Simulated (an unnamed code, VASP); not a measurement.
## Two plane-wave programs on TeAs

INCAR

```
ALGO = Normal
EDIFF = 1E-6
ENCUT = 500
GGA = PS
GGA_COMPAT = False
ISIF = 2
ISMEAR = 0
LASPH = True
LCHARG = False
LREAL = False
LWAVE = False
NBANDS = 12
NELM = 120
PREC = Accurate
SIGMA = 0.15
```

The input KPOINTS:

```
k-points
0
Gamma
  14 14 14
```

Contents of POSCAR:

```
TeAs
1.0
    0.0000000000      2.9676670000      2.9676670000
    2.9676670000      0.0000000000      2.9676670000
    2.9676670000      2.9676670000      0.0000000000
Te As
1 1
Direct
    0.5000000000      0.5000000000      0.5000000000
   -0.2021790181      0.0000000000      0.0000000000
```

Input for the unnamed code:

```yaml
crystal:
  lattice:
    - [0.0, 2.967667, 2.967667]
    - [2.967667, 0.0, 2.967667]
    - [2.967667, 2.967667, 0.0]
  atoms:
    - { symbol: Te, position: [0.5, 0.5, 0.5] }
    - { symbol: As, position: [-0.2021790181, 0.0, 0.0] }
basis:
  ecutwfc: 420
kpoints:
  mp_grid: { grid: [14, 14, 14] }
hamiltonian:
  xc: pbesol
scf:
  occupations: { method: gaussian, width: 0.15 }
output:
  forces: true
  stress: true
  eigenvalues: true
```

Alike in both runs: task single point; functional PBEsol; k mesh 14 × 14 × 14; occupations gaussian, width 0.15 eV; no spin polarisation.

|  | VASP | unnamed code |
| --- | --- | --- |
| version | VASP 6.6.1 | unnamed code |
| potentials or method | VASP PAW PBE potentials, release 64 (Te, As), cutoff 500 eV | scalar-relativistic, plane waves, PAW |
| valence electrons in the cell | 11 | 31 |

|  | VASP | unnamed code | unnamed code less VASP |
| --- | --- | --- | --- |
| gap on the k mesh at the Fermi level (eV) | none | none | - |
| pressure (GPa) | 11.7 | 11.3 | -0.43 |
| traceless stress, the component that is largest in VASP (GPa) | -10.55 | -10.16 | +0.390 |
| rms of the force components (eV/Å) | 1.610 | 1.570 | -0.0406 |

VASP's potentials were made for PBE, not for PBEsol. Atom by atom the forces differ by 0.041 eV/Å (rms over components). A gap of «none» marks a metal or a gap that the smearing closes. The functional is the same, so the differences come from potentials, cutoffs and numerics. VASP's potentials hold 11 valence electrons a cell and the unnamed code's 31, so a difference there can come from the potentials and not from the codes.

Neither program's run includes spin-orbit coupling.

How long it took:

|  | unnamed code | VASP |
| --- | --- | --- |
| wall time | 25 s | not given |
| run on | 1 thread | 1 core |
| processor | Intel Xeon Platinum 8488C (Sapphire Rapids) | Intel Xeon 8259CL |
| launch command | `dft run input.yaml --threads 1 --pin off --max-ram 2560MiB --backend cpu --events-out ev --progress --plain --runs-dir out` | `mpirun -np 1 vasp_std > vasp.out` |

Each time is that of a single run on a host shared with other jobs, which can slow it. A run may also have computed things that aren't shown. The unnamed code was a development build. These times show the scale of the cost.
